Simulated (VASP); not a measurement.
Input of a VASP 6.6.1 run:

File INCAR:

```
PREC = Accurate
ENCUT = 600
EDIFF = 1E-6
ISMEAR = -1
SIGMA = 0.05
LREAL = F
LASPH = T
NELM = 150
ALGO = Normal
ISIF = 3
LWAVE = F
LCHARG = F
ISPIN = 2
MAGMOM = 3 0 0 0
LORBIT = 11
LMAXMIX = 4
GGA = PE
IBRION = 2
NSW = 40
EDIFFG = -0.01
```

KPOINTS

```
Automatic mesh
0
Gamma
  7 5 4
```

POSCAR

```
Mg3Fe
1.0
    2.9333910000      0.0000000000      0.0000000000
    0.0000000000      4.6695680000      0.0000000000
    0.0000000000      0.0000000000      5.1488220000
Fe Mg
1 3
Direct
    0.0000000000      0.0000000000      0.1588130000
    0.0000000000      0.5000000000      0.8578410000
    0.5000000000      0.5000000000      0.3201740000
    0.5000000000      0.0000000000      0.6631730000
```

Potentials or basis: VASP PAW PBE potentials, release 64 (Fe, Mg).

Launch:

```console
$ cat potpaw_PBE.64/Fe/POTCAR potpaw_PBE.64/Mg/POTCAR > POTCAR
$ mpirun -np 1 vasp_std > vasp.out
```

**Question.** Estimate the relaxed volume.

**Answer.** 18.63 Å³/atom.

**Question.** Predict the space group after relaxing (to 0.05 Å).

**Answer.** Pmm2 (No. 25).

**Question.** Estimate the relaxed cell.

**Answer.** a = 2.984 Å, b = 4.775 Å, c = 5.230 Å, α = 90.00°, β = 90.00°, γ = 90.00°.

Stress tensor (GPa, compression positive):
```
-0.04  0.00  0.00
 0.00  0.04  0.00
 0.00  0.00 -0.05
```

The PBE cell relaxation behind this (4 atoms in its input) took 8 min on one MPI rank of Intel Xeon Platinum 8375C (Ice Lake). The host was shared with other jobs.
